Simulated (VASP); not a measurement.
Wanted: the native input for a VASP 6.6.1 run.

| Quantity | Value |
| --- | --- |
| Task | single point |
| Functional | PBEsol |
| Potentials or basis | VASP PAW PBE potentials, release 64 (Li_sv, Al, Au) |
| Cutoff | 520 eV |
| k mesh | 11 × 11 × 8 |
| Occupations | fermi-dirac, width 0.1 eV |
| Spin | no spin polarisation |
| Dipole correction | no |
| Further INCAR settings | ALGO = Normal; EDIFF = 1e-07; NBANDS = 26 |

The structure of LiAlAu lies in POSCAR:

```
LiAlAu
1.0
    4.2911167945      0.0000000000      0.0000000000
   -2.1455583973      3.7162161547      0.0000000000
    0.0000000000      0.0000000000      5.4424584783
Li Al Au
2 2 2
Direct
    0.3333333333      0.6666666667      0.7500000000
    0.6666666667      0.3333333333      0.2500000000
    0.3333333333      0.6666666667      0.2500000000
    0.6666666667      0.3333333333      0.7500000000
    0.0000000000      0.0000000000      0.0000000000
    0.0000000000      0.0000000000      0.5000000000
```

The input as run:

INCAR

```
SYSTEM = LiAlAu
PREC     = Accurate       ! precision mode
ENCUT    = 520            ! plane-wave cutoff, eV
EDIFF    = 1E-7           ! SCF threshold, eV
ISMEAR   = -1             ! smearing method
SIGMA    = 0.1            ! smearing width, eV
LREAL    = .FALSE.        ! projectors in reciprocal space
LASPH    = .TRUE.         ! aspherical terms in the spheres
NELM     = 80             ! most SCF steps
ALGO     = Normal         ! electronic algorithm
ISIF     = 2              ! what is computed and relaxed
LWAVE    = .FALSE.        ! write WAVECAR
LCHARG   = .TRUE.         ! write CHGCAR
GGA      = PS             ! functional
LELF     = .TRUE.         ! ELF
LVHAR    = .TRUE.       
NBANDS   = 26             ! bands
```

KPOINTS

```
regular mesh
0
G
  11 11 8
  0 0 0
```

Potentials or basis: VASP PAW PBE potentials, release 64 (Li_sv, Al, Au).

Run with:

```sh
$ cat potpaw_PBE.64/Li_sv/POTCAR potpaw_PBE.64/Al/POTCAR potpaw_PBE.64/Au/POTCAR > POTCAR
$ mpirun -np 1 vasp_std > vasp.out
```

Results of the run:

| Property | Result |
| --- | --- |
| Band gap on the k mesh | zero (bands 17 and 18 overlap by 4.54 eV) |

Caveat: spin-orbit coupling is left out, which moves the levels of the heavy elements.

Run time: 73 s on 1 thread of Intel Xeon 8481C, on a shared host, peak memory 0.3 GiB.
